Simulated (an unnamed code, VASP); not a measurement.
## TiNCl: VASP beside the unnamed code

One calculation is typed for both programs; each brings its own data sets and cutoff. How far apart do they land?

Program: the unnamed code. Level of theory: plane waves, with VASP 6.6.1 beside it; single point at PBEsol. Results are calculated unless marked as measured.

## (1) The structure

The structure is orthorhombic, space group Pmmn (No. 59). Conventional cell: a = 3.258 Å, b = 3.937 Å, c = 7.803 Å, α = 90.00°, β = 90.00°, γ = 90.00°. Nearest to Ti lie 4 N at 2.01 Å and 2 Cl at 2.42 Å. Nearest to Cl lie 2 Ti at 2.42 Å. N has 4 Ti at 2.01 Å nearest. Farther neighbours and most contacts between anions are not listed.

## (2) the unnamed code: single point, PBEsol

The unnamed code runs on its default PAW (the set named soft_2) files.

A single point gives forces, pressure and levels at one fixed geometry, so differences don't come from the geometry; what else differs is listed under the comparison.

input.yaml

```yaml
crystal:
  lattice:
    - [3.258, 0.0, 0.0]
    - [0.0, 3.937, 0.0]
    - [0.0, 0.0, 7.803]
  atoms:
    - { symbol: Ti, position: [0.5, 0.0, 0.9] }
    - { symbol: Ti, position: [0.0, 0.5, 0.1] }
    - { symbol: Cl, position: [0.0, 0.0, 0.67] }
    - { symbol: Cl, position: [0.5, 0.5, 0.33] }
    - { symbol: "N", position: [0.0, 0.0, 0.05] }
    - { symbol: "N", position: [0.5, 0.5, 0.95] }
hamiltonian:
  xc: pbesol
  pseudopotentials: { kind: paw }
kpoints:
  mp_grid: { grid: [6, 6, 4] }
scf:
  occupations: { method: gaussian, width: 0.05 }
  n_extra_bands: 5
output:
  forces: true
  stress: true
  eigenvalues: true
  write_density: true
  write_potential: true
  elf: true
  volumetric_format: npy
```

The run is started by

```bash
> dft run input.yaml --threads 4 --pin off --max-ram 9216MiB --backend cpu --events-out ev --progress --plain --runs-dir out
```

Numbers of over 12 decimals in the logs are rounded to 6 here.

Output:

```text
scf.n_extra_bands = 5 over 24 filled bands (N_el = 48.0): the run solves 29 bands
Engine: dft, aarch64-unknown-linux-gnu
Pseudopotentials: kind: paw
Pseudopotential: Ti, paw, valence charge 12, recommended cutoff 420 eV (normal), Ti.paw
Pseudopotential: Cl, paw, valence charge 7, recommended cutoff 420 eV (normal), Cl.paw
Pseudopotential: N, paw, valence charge 5, recommended cutoff 420 eV (normal), N.paw
Functional definition: PBEsol
  exchange = pbesol_x
  correlation = pbesol_c
Crystal: 6 atoms, lattice volume = 100.087 Å³
Basis set: ecut = 420 eV, 1977 PW (Γ), exchange–correlation on 48×54×108 points (8 copies of the dense FFT grid, shifted against one another)
Bands: 29, of which v1, the nominal top of the filled ones, is band 24 counted from 1 (23 counted from 0)
Symmetry: 8 space group operations
Space group: Pmmn (ITA 59), of the structure as read, at distance tolerance 4.6e-5 Å
k-points: 48 of 144
Non-local potential: Ti, projectors of the file, l = 0: 3, l = 1: 2, l = 2: 3, l = 3: 1
Non-local potential: Cl, projectors of the file, l = 0: 2, l = 1: 2, l = 2: 2
Non-local potential: N, projectors of the file, l = 0: 2, l = 1: 2, l = 2: 1
PAW form: soft (Blöchl's): semilocal exchange-correlation on the pseudo side does not see the compensation charge
PAW frozen core: Ti, regenerated for the run's functional, and the local potential with it (the file was generated under x = pbe(κ = 0.804, μ = 0.219515), c = pbe(β = 0.066725))
PAW frozen core: Cl, regenerated for the run's functional, and the local potential with it (the file was generated under x = pbe(κ = 0.804, μ = 0.219515), c = pbe(β = 0.066725))
PAW frozen core: N, regenerated for the run's functional, and the local potential with it (the file was generated under x = pbe(κ = 0.804, μ = 0.219515), c = pbe(β = 0.066725))
PAW one-centre angular grid: Ti, 590 points (default); XC on 64 Gauss nodes
PAW one-centre angular grid: Cl, 110 points (default); XC on 64 Gauss nodes
PAW one-centre angular grid: N, 110 points (default); XC on 64 Gauss nodes
Initial density: superposition of atomic densities (neutral atoms: chi_scale 0, normalization atom), corrected by the library's trained network
Initial wavefunctions: pseudopotential atomic-orbital guess
Functional: x = pbesol(κ = 0.804, μ = 0.123457), c = pbesol(β = 0.046)
SCF iter   1: F=—  HF=-7836.156656 eV  |F-HF|=—  |Δ(HF+E_count)|=         —  Δρ=7.59e-3  dr2=6.68e-2  ethr=1.77e-3  ⟨swp⟩=5.9  Hψ=6040  notcnv=0
preconditioner: auto → Resta (q_TF=auto, 2.414 Å⁻¹)  ε∞=8.1  [insulator: Δε(μ)=0.496 eV  Ē_g=7.882 eV  σ=0.050 eV  W_gap=1.00  n_scr=20 (ndim 8)  ℏωp=21.0 eV  f_vac=0.109  D(μ)=0.00/eV (n_scr^D=0)  ε∞_Penn≈8.1]
SCF iter   2: F=—  HF=-7836.144359 eV  |F-HF|=—  |Δ(HF+E_count)|=   1.23e-2  Δρ=3.82e-3  dr2=1.59e-2  ethr=1.39e-4  ⟨swp⟩=2.1  Hψ=2494  notcnv=0  defer=38
SCF iter   3: F=—  HF=-7836.142060 eV  |F-HF|=—  |Δ(HF+E_count)|=   2.30e-3  Δρ=2.14e-3  dr2=5.34e-3  ethr=3.31e-5  ⟨swp⟩=2.2  Hψ=2212  notcnv=0  defer=38
SCF iter   4: F=—  HF=-7836.141354 eV  |F-HF|=—  |Δ(HF+E_count)|=   7.06e-4  Δρ=5.39e-4  dr2=2.72e-4  ethr=1.11e-5  ⟨swp⟩=2.0  Hψ=2009  notcnv=0  defer=38
SCF iter   5: F=—  HF=-7836.141436 eV  |F-HF|=—  |Δ(HF+E_count)|=   8.25e-5  Δρ=1.19e-4  dr2=1.86e-5  ethr=5.67e-7  ⟨swp⟩=2.0  Hψ=1956  notcnv=0  defer=38
SCF iter   6: F=—  HF=-7836.141452 eV  |F-HF|=—  |Δ(HF+E_count)|=   1.56e-5  Δρ=4.76e-5  dr2=3.12e-6  ethr=3.87e-8  ⟨swp⟩=2.0  Hψ=2070  notcnv=0  defer=39
SCF iter   7: F=—  HF=-7836.141454 eV  |F-HF|=—  |Δ(HF+E_count)|=   2.03e-6  Δρ=1.65e-5  dr2=4.95e-7  ethr=6.50e-9  ⟨swp⟩=2.0  Hψ=1920  notcnv=0  defer=39
SCF iter   8: F=-7836.141454 eV  HF=-7836.141454 eV  |F-HF|=1.87e-8  |Δ(HF+E_count)|=   2.31e-7  Δρ=4.67e-6  dr2=2.99e-8  ethr=2.08e-10  ⟨swp⟩=13.2  Hψ=10048  notcnv=0
SCF 1 converged in 8 iterations: F = -7836.141454 eV  dr2 = 2.99e-8
  greatest PAW one-centre occupation: 0.999 electrons in one spin orbital (limit 2), on the Ti atom at site 1 (counted from 0), in its partial waves of l = 0
SCF converged after 8 iterations
Free energy (F): -7836.141454 eV
Harris-Foulkes:  -7836.141454 eV  (|F-HF|=1.87e-8)
Internal energy: -7836.141454 eV  (E = F + TS)
E sigma→0 (E₀):  -7836.141454 eV
Fermi energy:    6.861252 eV
--- Per-component energies (eV) ---
  E_band       = -503.459142
  E_kinetic    = 1126.702488
  E_local      = -4973.757670  (includes V_loc(G=0)·N_el)
  E_nonlocal   = 160.612590
  E_hartree    = 2095.239266
  E_xc         = -526.062319
  E_vxc        = -639.977773  (∫ρ·V_xc dr)
  E_paw        = -3569.311203  (= ΣΔE_a)
  E_vpaw       = -367.520938  (= ΣTr[D̂ρ^β])
  E_aug_tail   = 0.000683  (compensation charges beyond the density's cutoff)
  E_ewald      = -2150.057120
  E_core_change = 0.491830  (= ΣΔE_core)
  E_smearing   = -0.000000  (= −TS)
  E_closure    = 0.000000  (closes the sum)
  Σ components = -7836.141454   (vs F -7836.141454, Δ=0.00e0)
--- Forces (eV/Å), atoms counted from 1 ---
  atom   1  Ti    -0.00000000     0.00000000     0.67152730
  atom   2  Ti     0.00000000     0.00000000    -0.67152730
  atom   3  Cl    -0.00000000     0.00000000    -0.13414427
  atom   4  Cl     0.00000000     0.00000000     0.13414427
  atom   5  N     -0.00000000     0.00000000    -0.17271642
  atom   6  N      0.00000000     0.00000000     0.17271642
  max |Σ_I F_I| component: 8.33e-17 eV/Å
--- Stress (GPa, compression-positive) ---
       -2.315171       0.000000      -0.000000
        0.000000      -2.410043      -0.000000
       -0.000000      -0.000000      -0.111758
  P = ⅓ Tr σ = -1.6123 GPa (-16.123 kbar)
--- Band table (eV; the first three rows and the last of 48) ---
  k-point 0: bands = [... 20 lower, 4.5353, 4.8097, 5.7061, 6.5828, 7.1398, 8.2387, 8.7279, 8.7419, ... 1 higher]
  k-point 1: bands = [... 20 lower, 4.6066, 4.6106, 5.6514, 6.5826, 7.1399, 8.2330, 8.6761, 8.7348, ... 1 higher]
  k-point 2: bands = [... 20 lower, 4.3018, 4.6900, 5.5901, 6.5826, 7.1399, 8.2274, 8.6294, 8.7312, ... 1 higher]
  k-point 47: bands = [... 20 lower, 4.1256, 4.1256, 4.4740, 4.4740, 8.5649, 8.5649, 8.6820, 8.6820, ... 1 higher]
```

Wall time 3.5 s (4 threads of Arm Neoverse V1, shared host); peak memory 0.47 GiB.

The column dr2 measures how far the density is from self-consistency, as an energy; F and HF (Harris–Foulkes) agree once it is small.

The run ends at a pressure of -1.61 GPa, with forces up to 0.67 eV/Å.

## (3) VASP: single point, PBEsol

The same cell, functional, mesh and smearing now go to VASP, with its own data sets and cutoff.

Lines of VASP's logs that name or quote its potential files are left out.

INCAR

```
SYSTEM = TiNCl
PREC = Accurate
ENCUT = 520
EDIFF = 1E-05
NELM = 100
ISMEAR = 0
SIGMA = 0.05
LREAL = .FALSE.
ALGO = Normal
GGA = PS
NBANDS = 30
LORBIT = 11
LWAVE = .FALSE.
LCHARG = .FALSE.
KPAR = 4
```

POSCAR

```
TiNCl
1.0
    3.2580000000      0.0000000000      0.0000000000
    0.0000000000      3.9370000000      0.0000000000
    0.0000000000      0.0000000000      7.8030000000
Ti Cl N
2 2 2
Direct
    0.5000000000      0.0000000000      0.9000000000
    0.0000000000      0.5000000000      0.1000000000
    0.0000000000      0.0000000000      0.6700000000
    0.5000000000      0.5000000000      0.3300000000
    0.0000000000      0.0000000000      0.0500000000
    0.5000000000      0.5000000000      0.9500000000
```

KPOINTS

```
Automatic mesh
0
Gamma
6 6 4
0 0 0
```

The projector-augmented-wave data sets are Ti_sv, Cl and N (PBE family, release 64).

The run is started by

```bash
> mpirun -np 4 vasp_std
```

Output:

```text
[banner, memory and clock lines left out]
running    4 mpi-ranks, on    1 nodes
 distrk:  each k-point on    1 cores,    4 groups
 distr:  one band on    1 cores,    1 groups

 POSCAR found type information on POSCAR TiClN
 POSCAR found :  3 types and       6 ions
|                                                                             |
|               ----> ADVICE to this user running VASP <----                  |
|                                                                             |
|     You enforced a specific xc type in the INCAR file but a different       |
|     [... a line on the potential file left out ...]
|     I HOPE YOU KNOW WHAT YOU ARE DOING!                                     |
|                                                                             |

 LDA part: xc-table for (Slater+PW92), standard interpolation
 POSCAR, INCAR and KPOINTS ok, starting setup
 FFT: planning ... GRIDC
 FFT: planning ... GRID_SOFT
 FFT: planning ... GRID
 WAVECAR not read
 entering main loop
       N       E                     dE             d eps       ncg     rms          rms(c)
DAV:   1     0.593023277439E+03    0.59302E+03   -0.23456E+04  2880   0.169E+03
DAV:   2     0.411537671249E+02   -0.55187E+03   -0.52940E+03  3024   0.496E+02
DAV:   3    -0.542226298337E+02   -0.95376E+02   -0.92154E+02  4842   0.174E+02
DAV:   4    -0.610574107668E+02   -0.68348E+01   -0.68215E+01  4270   0.459E+01
DAV:   5    -0.614384084689E+02   -0.38100E+00   -0.38094E+00  4040   0.930E+00    0.286E+01
DAV:   6    -0.491094345421E+02    0.12329E+02   -0.10199E+02  3706   0.780E+01    0.130E+01
DAV:   7    -0.480300493677E+02    0.10794E+01   -0.22903E+01  3754   0.363E+01    0.850E+00
DAV:   8    -0.477051900927E+02    0.32486E+00   -0.42495E+00  3718   0.174E+01    0.318E+00
DAV:   9    -0.476350486754E+02    0.70141E-01   -0.40911E-01  4294   0.506E+00    0.155E+00
DAV:  10    -0.476236740217E+02    0.11375E-01   -0.21357E-01  3736   0.383E+00    0.683E-01
DAV:  11    -0.476201404437E+02    0.35336E-02   -0.26482E-02  3688   0.126E+00    0.119E-01
DAV:  12    -0.476202019258E+02   -0.61482E-04   -0.12902E-03  4156   0.277E-01    0.672E-02
DAV:  13    -0.476202636365E+02   -0.61711E-04   -0.30895E-04  3772   0.127E-01    0.274E-02
DAV:  14    -0.476202629906E+02    0.64590E-06   -0.30973E-05  2678   0.470E-02
   1 F= -.47620263E+02 E0= -.47620263E+02  d E =-.388773E-12
```

Parts of OUTCAR (step 3):

```text
ion  position               nearest neighbor table
   1  0.500  0.000  0.900-   5 2.01   5 2.01   6 2.01   6 2.01   3 2.42   3 2.42
   2  0.000  0.500  0.100-   6 2.01   6 2.01   5 2.01   5 2.01   4 2.42   4 2.42
   3  0.000  0.000  0.670-   1 2.42   1 2.42
   4  0.500  0.500  0.330-   2 2.42   2 2.42
   5  0.000  0.000  0.050-   1 2.01   1 2.01   2 2.01   2 2.01
   6  0.500  0.500  0.950-   2 2.01   2 2.01   1 2.01   1 2.01

  LATTYP: Found a simple orthorhombic cell.
 ALAT       =     3.2580000000
 B/A-ratio  =     1.2084100675
 C/A-ratio  =     2.3950276243

 Subroutine GETGRP returns: Found  8 space group operations
 (whereof  4 operations were pure point group operations)

The static configuration has the point symmetry C_2v.
 The point group associated with its full space group is D_2h.

 Found     48 irreducible k-points:

   k-points           NKPTS =     48   k-points in BZ     NKDIM =     48   number of bands    NBANDS=     30

   dimension x,y,z NGX =    24 NGY =   30 NGZ =   60
   dimension x,y,z NGXF=    48 NGYF=   60 NGZF=  120

   ENCUT  =  520.0 eV  38.22 Ry    6.18 a.u.   6.06  7.32 14.51*2*pi/ulx,y,z

   NELECT =      48.0000    total number of electrons

 k-points in reciprocal lattice and weights: Automatic mesh
   0.00000000  0.00000000  0.00000000       0.007
   0.16666667  0.00000000  0.00000000       0.014
   0.33333333  0.00000000  0.00000000       0.014
   0.50000000  0.00000000  0.00000000       0.007
   0.00000000  0.16666667  0.00000000       0.014
   0.16666667  0.16666667  0.00000000       0.028
   0.33333333  0.16666667  0.00000000       0.028
   0.50000000  0.16666667  0.00000000       0.014
   0.00000000  0.33333333  0.00000000       0.014
[...]
0.33333333  0.50000000  0.50000000       0.014
   0.50000000  0.50000000  0.50000000       0.007

 average (electrostatic) potential at core
       1 -77.3416       2 -77.3416       3 -91.4986       4 -91.4986       5 -64.0433
       6 -64.0433

 E-fermi :   4.0454

 k-point     1 :       0.0000    0.0000    0.0000
  band No.  band energies     occupation
    ...
     20       1.3963      2.00000
     21       1.7660      2.00000
     22       2.0368      2.00000
     23       2.9352      2.00000
     24       3.8141      2.00000
     25       4.3596      0.00000
     26       5.4534      0.00000
     27       5.9431      0.00000
     28       5.9635      0.00000
     29       6.0585      0.00000
    ...

 k-point     2 :       0.1667    0.0000    0.0000
  band No.  band energies     occupation
    ...
     20       1.2484      2.00000
     21       1.4103      2.00000
     22       2.2112      2.00000
     23       2.2780      2.00000
     24       2.8566      2.00000
     25       5.1676      0.00000
     26       5.7591      0.00000
     27       5.8924      0.00000
     28       6.0629      0.00000
     29       6.1260      0.00000
    ...

 k-point     3 :       0.3333    0.0000    0.0000
  band No.  band energies     occupation
    ...
     20       1.2182      2.00000
     21       1.6010      2.00000
     22       2.1891      2.00000
     23       2.2978      2.00000
     24       2.3688      2.00000
     25       5.7782      0.00000
     26       5.8178      0.00000
     27       5.8871      0.00000
     28       5.9097      0.00000
     29       6.0858      0.00000
    ...

  Total       -1.4039907     -1.4091355     -0.0579472      0.0000000      0.0000000      0.0000000
  in kB      -22.4748450    -22.5572022     -0.9276090      0.0000000      0.0000000      0.0000000
  external PRESSURE =     -15.3198854 kB  Pullay stress =       0.0000000 kB

  energy-cutoff  :      520.00
  volume of cell :      100.09
      direct lattice vectors                 reciprocal lattice vectors
     3.258000000  0.000000000  0.000000000     0.306936771  0.000000000  0.000000000
     0.000000000  3.937000000  0.000000000     0.000000000  0.254000508  0.000000000
     0.000000000  0.000000000  7.803000000     0.000000000  0.000000000  0.128155837

 POSITION                                       TOTAL-FORCE (eV/Angst)
 -----------------------------------------------------------------------------------
      1.62900      0.00000      7.02270         0.000000      0.000000      0.634240
      0.00000      1.96850      0.78030         0.000000      0.000000     -0.634240
      0.00000      0.00000      5.22801         0.000000      0.000000     -0.135851
      1.62900      1.96850      2.57499         0.000000      0.000000      0.135851
      0.00000      0.00000      0.39015         0.000000      0.000000     -0.156748
      1.62900      1.96850      7.41285         0.000000      0.000000      0.156748
 -----------------------------------------------------------------------------------
    total drift:                                0.000000      0.000000      0.000000

  FREE ENERGIE OF THE ION-ELECTRON SYSTEM (eV)
  ---------------------------------------------------
  free  energy   TOTEN  =       -47.6202629906 eV

  energy  without entropy=      -47.6202629906  energy(sigma->0) =      -47.62026299

 total charge
# of ion       s       p       d       tot
------------------------------------------
    1        2.210   6.254   1.859  10.324
    2        2.210   6.254   1.859  10.324
    3        1.595   3.508   0.000   5.102
    4        1.595   3.508   0.000   5.102
    5        1.268   2.466   0.000   3.735
    6        1.268   2.466   0.000   3.735
--------------------------------------------------
tot         10.146  24.456   3.719  38.320

[... 3 further parts left out ...]
```

This run has no spin polarisation, although Ti can carry a moment. LASPH is off, so gradient terms of the non-spherical density inside the spheres are left out; for open d or f shells this can shift gaps and moments.

## (4) Side by side

Known differences besides the PAW data sets themselves: the cutoff is 420 eV in the unnamed code and 520 eV in VASP; the unnamed code makes its cores anew for this functional, VASP keeps those of its PBE data sets; VASP leaves aspherical gradient terms in its spheres out (LASPH is not set), the unnamed code keeps them. Total energies have different zeros and are not compared.

The two programs side by side:

| quantity | unnamed code | VASP | difference |
| --- | --- | --- | --- |
| pressure (GPa) | -1.61 | -1.53 | -0.08 |
| gap on the k mesh (eV) | 0.557 | 0.545 | +0.011 |

Forces (eV/Å; atoms numbered as in POSCAR):

| atom | unnamed code x, y, z | VASP x, y, z |
| --- | --- | --- |
| Ti1 | 0.000, 0.000, 0.672 | 0.000, 0.000, 0.634 |
| Ti2 | 0.000, 0.000, -0.672 | 0.000, 0.000, -0.634 |
| Cl3 | 0.000, 0.000, -0.134 | 0.000, 0.000, -0.136 |
| Cl4 | 0.000, 0.000, 0.134 | 0.000, 0.000, 0.136 |
| N5 | 0.000, 0.000, -0.173 | 0.000, 0.000, -0.157 |
| N6 | 0.000, 0.000, 0.173 | 0.000, 0.000, 0.157 |

The forces differ by 14 meV/Å r.m.s., which is 6.1 % of the r.m.s. force of 0.22 eV/Å (both taken over all components). The unnamed code's pressure holds a Pulay correction of 0.19 GPa; VASP's holds none.

## (5) What moves the difference

The difference is large enough to ask for its cause, so further runs change the set-up of one program at a time, as the table lists.

| run | r.m.s. force difference (% of the r.m.s. force) |
| --- | --- |
| as above | 6.1 |
| cores kept as stored, as VASP does, whose cores stay as stored | 5.1 |
| unnamed code's all-electron LAPW method | 6.1 |
| unnamed code's larger PAW set (cutoff 910 eV) | 5.6 |
| norm-conserving potentials (cutoff 1143 eV) | 5.4 |

Wall times of the further runs, in the table's order: the unnamed code 2.7 s, the unnamed code 43 s, the unnamed code 15 s and the unnamed code 12 s, on 4 threads of Arm Neoverse V1, shared host.

## (6) What came out

| Quantity | Value |
| --- | --- |
| r.m.s. force difference (single point, PBEsol) | 6.1 % of the r.m.s. force |

What this shows: The r.m.s. force difference is 6.1 % of the r.m.s. force (single point, PBEsol), beyond the 3 % picked in this series as the mark of a large difference. For single point, PBEsol: no further run halves the r.m.s. force difference; only the unnamed code's side was varied, and the unnamed code's runs with other potentials lie closer to each other than to VASP, which for this quantity points to VASP's side; this was not tested here. The all-electron run, which needs no data set, lies 6.1 % of the r.m.s. force from VASP, against 6.1 for the unnamed code's PAW result. How closely two codes agree says nothing of how well the functional describes the real material.

[Lines on the potential files, build, host, timing and source positions are cut from VASP's logs without a mark.]

[Logs are printed without paths, hosts, clocks, repeated set-up lines and the standing remarks that a program may print on its own settings, such as how far it seeks lower states.]

[Hosts, paths, dates, database ids (printed as entryN), source tags and the programs' standing remarks are cut or masked in the printed files.]
